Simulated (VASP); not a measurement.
# YSi2Ni2: the relaxed cell at several levels of theory, part 2 of 2

Which functional gives which lattice for YSi2Ni2? The starting structure is a measured crystal structure from the Crystallography Open Database. The first relaxation on each setting starts from this cell expanded by 3 % in volume.

VASP 6.6.1.

Results so far: PBEsol 14.56 Å³ an atom; LDA 14.19 Å³ an atom.

### Step 4. Relaxation with PBE

Level of this step: PBE, spin-polarised from a ferromagnetic start; plane waves and PAW (Y_sv, Ni, Si) (VASP).

PBE, the usual starting point, adds the gradient of the density. This run starts from the cell of an earlier relaxation, which isn't shown and was stopped at its time limit.

Contents of INCAR:

```
SYSTEM = YSi2Ni2
PREC = Accurate
ENCUT = 450
EDIFF = 1E-06
NELM = 100
ISMEAR = 1
SIGMA = 0.15
LREAL = .FALSE.
ALGO = Normal
GGA = PE
NBANDS = 30
ISPIN = 2
MAGMOM = 0 1 1 0 0
LASPH = .TRUE.
LMAXMIX = 4
LORBIT = 11
LWAVE = .FALSE.
LCHARG = .FALSE.
KPAR = 8
IBRION = 2
NSW = 50
ISIF = 3
EDIFFG = -0.006
```

Contents of POSCAR:

```
YSi2Ni2
1.0
   -1.9855803861      1.9855803861      4.7722035130
    1.9855803861     -1.9855803861      4.7722035130
    1.9855803861      1.9855803861     -4.7722035130
Y Ni Si
1 2 2
Direct
    0.0000000000      0.0000000000      0.0000000000
    0.2500000000      0.7500000000      0.5000000000
    0.7500000000      0.2500000000      0.5000000000
    0.6268912820      0.6268912820      0.0000000000
    0.3731087180      0.3731087180      0.0000000000
```

Contents of KPOINTS:

```
Automatic mesh
0
Gamma
10 10 10
0 0 0
```

PAW data sets: Y_sv, Ni and Si (PBE family, release 64).

Started as:

```
mpirun -np 8 vasp_std
```

The log of the run:

```text
[banner, memory and clock lines left out]
running    8 mpi-ranks, on    1 nodes
[...]
[... a notice as in an earlier step ...]

 LDA part: xc-table for (Slater+PW92), standard interpolation
 POSCAR, INCAR and KPOINTS ok, starting setup
[...]
entering main loop
       N       E                     dE             d eps       ncg     rms          rms(c)
DAV:   1     0.225096187418E+03    0.22510E+03   -0.15774E+04 12240   0.127E+03
DAV:   2    -0.205691168823E+02   -0.24567E+03   -0.23443E+03 12540   0.308E+02
DAV:   3    -0.360470737268E+02   -0.15478E+02   -0.14996E+02 14894   0.828E+01
DAV:   4    -0.367223022285E+02   -0.67523E+00   -0.67061E+00 18288   0.146E+01
[...]
DAV:  16    -0.325405461344E+02    0.27362E-06   -0.18499E-05 16436   0.256E-02    0.226E-02
DAV:  17    -0.325405443277E+02    0.18067E-05   -0.31454E-06 11140   0.246E-02    0.637E-03
DAV:  18    -0.325405443665E+02   -0.38734E-07   -0.66975E-07  8738   0.574E-03
   1 F= -.32540544E+02 E0= -.32540169E+02  d E =-.325405E+02  mag=     0.0000
[...]
3 F= -.32540569E+02 E0= -.32540193E+02  d E =-.248588E-04  mag=    -0.0000
   4 F= -.32540561E+02 E0= -.32540185E+02  d E =-.163304E-04  mag=    -0.0000
   5 F= -.32540557E+02 E0= -.32540182E+02  d E =-.130721E-04  mag=     0.0000
   6 F= -.32540559E+02 E0= -.32540183E+02  d E =-.141883E-04  mag=     0.0000
   7 F= -.32540560E+02 E0= -.32540184E+02  d E =-.151863E-04  mag=    -0.0000
   8 F= -.32540560E+02 E0= -.32540185E+02  d E =-.157225E-04  mag=    -0.0000
   9 F= -.32540524E+02 E0= -.32540157E+02  d E =0.358366E-04  mag=    -0.0000
  10 F= -.32540459E+02 E0= -.32540099E+02  d E =0.101070E-03  mag=    -0.0000
  11 F= -.32540500E+02 E0= -.32540135E+02  d E =0.603748E-04  mag=     0.0000
  12 F= -.32540520E+02 E0= -.32540153E+02  d E =0.396589E-04  mag=     0.0000
  13 F= -.32540522E+02 E0= -.32540155E+02  d E =0.378432E-04  mag=    -0.0000
  14 F= -.32540552E+02 E0= -.32540183E+02  d E =-.301521E-04  mag=     0.0000
  15 F= -.32540564E+02 E0= -.32540191E+02  d E =-.422197E-04  mag=    -0.0000
  16 F= -.32540573E+02 E0= -.32540201E+02  d E =-.508779E-04  mag=    -0.0000
  17 F= -.32540572E+02 E0= -.32540202E+02  d E =-.501980E-04  mag=    -0.0000
  18 F= -.32540565E+02 E0= -.32540195E+02  d E =-.426720E-04  mag=    -0.0000
[...]
reached required accuracy - stopping structural energy minimisation
```

It took 21 min on 8 MPI ranks of AMD EPYC 7R43, shared host; peak memory 4.1 GiB; 2.8 h of CPU time.

OUTCAR, selected parts (step 4):

```text
  Total        0.0036923      0.0036923     -0.0143050      0.0000000      0.0000000      0.0000000
  in kB        0.0786201      0.0786201     -0.3045958      0.0000000      0.0000000      0.0000000
  external PRESSURE =      -0.0491185 kB  Pullay stress =       0.0000000 kB

 POSITION                                       TOTAL-FORCE (eV/Angst)
 -----------------------------------------------------------------------------------
      0.00000      0.00000     -0.00000         0.000000      0.000000      0.000000
      1.98568      0.00000      2.38544         0.000000      0.000000      0.000000
      0.00000      1.98568      2.38544         0.000000      0.000000      0.000000
      0.00000      0.00000      5.98216         0.000000      0.000000      0.003759
      0.00000      0.00000      3.55958        -0.000000     -0.000000     -0.003759
 -----------------------------------------------------------------------------------
    total drift:                                0.000000     -0.000000     -0.000000

  FREE ENERGIE OF THE ION-ELECTRON SYSTEM (eV)
  ---------------------------------------------------
  free  energy   TOTEN  =       -32.5405649178 eV

  energy  without entropy=      -32.5394564348  energy(sigma->0) =      -32.54019542

 magnetization (x)
# of ion       s       p       d       f       tot
--------------------------------------------------
    1       -0.000  -0.000   0.000   0.000  -0.000
    2        0.000   0.000   0.000   0.000   0.000
    3        0.000   0.000   0.000   0.000   0.000
    4       -0.000  -0.000   0.000   0.000  -0.000
    5       -0.000  -0.000   0.000   0.000  -0.000
--------------------------------------------------
tot         -0.000   0.000   0.000   0.000   0.000

[... 2 parts as in an earlier step ...]

[... 2 further parts left out ...]
[key lines of the parts left out:]
E-fermi :   7.7409
```

With PBE the relaxed cell holds 15.049 Å³ an atom, +0.54 % against the measured cell, with a = 3.971 Å and c = 9.542 Å. That is +3.38 % from PBEsol.

### Step 5. Relaxation with PBEsol + D3(BJ)

D3 with Becke-Johnson damping keeps a finite attraction at short range. This run starts from the cell of an earlier relaxation, which isn't shown and was stopped at its time limit.

INCAR, as its differences from that of step 4:

```diff
@@ -9,3 +9,4 @@
 ALGO = Normal
-GGA = PE
+GGA = PS
+IVDW = 12
 NBANDS = 30
```

Contents of POSCAR:

```
YSi2Ni2
1.0
   -1.9409839369      1.9409839369      4.6826657080
    1.9409839369     -1.9409839369      4.6826657080
    1.9409839369      1.9409839369     -4.6826657080
Y Ni Si
1 2 2
Direct
    0.0000000000      0.0000000000      0.0000000000
    0.2500000000      0.7500000000      0.5000000000
    0.7500000000      0.2500000000      0.5000000000
    0.6267093653      0.6267093653      0.0000000000
    0.3732906347      0.3732906347      0.0000000000
```

KPOINTS is that of step 4.

Started as:

```
mpirun -np 8 vasp_std
```

The log of the run:

```text
[banner, memory and clock lines left out]
running    8 mpi-ranks, on    1 nodes
[...]
[... a notice as in an earlier step ...]

 [... a notice as in an earlier step ...]

 LDA part: xc-table for (Slater+PW92), standard interpolation
 POSCAR, INCAR and KPOINTS ok, starting setup
[...]
entering main loop
       N       E                     dE             d eps       ncg     rms          rms(c)
DAV:   1     0.225233658225E+03    0.22523E+03   -0.15850E+04 12240   0.130E+03
DAV:   2    -0.233868154563E+02   -0.24862E+03   -0.23697E+03 12546   0.313E+02
DAV:   3    -0.392996686355E+02   -0.15913E+02   -0.15423E+02 14840   0.846E+01
DAV:   4    -0.399756802581E+02   -0.67601E+00   -0.67140E+00 18120   0.148E+01
[...]
DAV:  16    -0.351918730031E+02   -0.22448E-05   -0.17021E-05 14146   0.253E-02    0.313E-02
DAV:  17    -0.351918691518E+02    0.38513E-05   -0.69406E-06 14420   0.376E-02    0.660E-03
DAV:  18    -0.351918692748E+02   -0.12301E-06   -0.11307E-06  8048   0.880E-03
   1 F= -.37401175E+02 E0= -.37400545E+02  d E =-.374012E+02  mag=     0.0001
[... from here on, the cycles between the ionic steps are left out ...]
   2 F= -.37401145E+02 E0= -.37400483E+02  d E =0.298155E-04  mag=    -0.0000
   3 F= -.37401272E+02 E0= -.37400628E+02  d E =-.972802E-04  mag=     0.0000
   4 F= -.37401272E+02 E0= -.37400626E+02  d E =-.967841E-04  mag=     0.0000
   5 F= -.37401237E+02 E0= -.37400583E+02  d E =-.617707E-04  mag=    -0.0000
   6 F= -.37401198E+02 E0= -.37400540E+02  d E =-.225604E-04  mag=    -0.0000
   7 F= -.37401233E+02 E0= -.37400578E+02  d E =-.574425E-04  mag=    -0.0000
[...]
hard stop encountered!  aborting job ...
[...]
|     The electronic self-consistency was not achieved in the given           |
[...]
soft stop encountered!  aborting job ...
   8 F= -.37401150E+02 E0= -.37400498E+02  d E =-.195526E-02  mag=    -0.0000
 deleting file STOPCAR
```

Wall time 12 min (8 MPI ranks); peak memory 4.2 GiB.

The run was stopped at its time limit, after 8 ionic steps.

### Step 6. The runs compared

```tsv
level	ended	volume (Å³/atom)	against the measured cell (%)	a (Å)	c (Å)	pressure left (GPa)	core minutes
PBEsol	converged	14.557	-2.75	3.9255	9.4466	0.0	189.0
LDA	converged	14.188	-5.21	3.8934	9.3601	-0.03	260.0
PBE	converged	15.049	0.54	3.9714	9.5417	0.0	371.0
PBEsol + D3(BJ)	cut off by time	-	-	-	-	-	296.0
```

Core minutes are wall time times ranks, summed over the relaxations behind a row (those for a bulk modulus apart), on shared hosts.

### Step 7. Results

```json
{
 "volume, PBEsol": "14.56 Å³/atom",
 "volume, LDA": "14.19 Å³/atom",
 "volume, PBE": "15.05 Å³/atom"
}
```

What this shows: Across 3 levels the volume of YSi2Ni2 spans 6.1 %, from 14.19 Å³ an atom (LDA) to 15.05 Å³ (PBE). Against the measured volume of the starting structure, PBE comes nearest (+0.5 %) and LDA lies farthest (-5.2 %). The measured cell holds zero-point expansion and, unless it was taken cold, thermal expansion, which the runs lack, so small differences decide nothing. All runs keep the symmetry of the start, so they can't find a distortion of lower symmetry. No result to use came from PBEsol + D3(BJ).

[Lines on the potential files, build, host, timing and source positions are cut from VASP's logs without a mark.]

[Logs are printed without paths, hosts, clocks, repeated set-up lines and the standing remarks that a program may print on its own settings, such as how far it seeks lower states.]

[Hosts, paths, dates, database ids (printed as entryN), source tags and the programs' standing remarks are cut or masked in the printed files.]
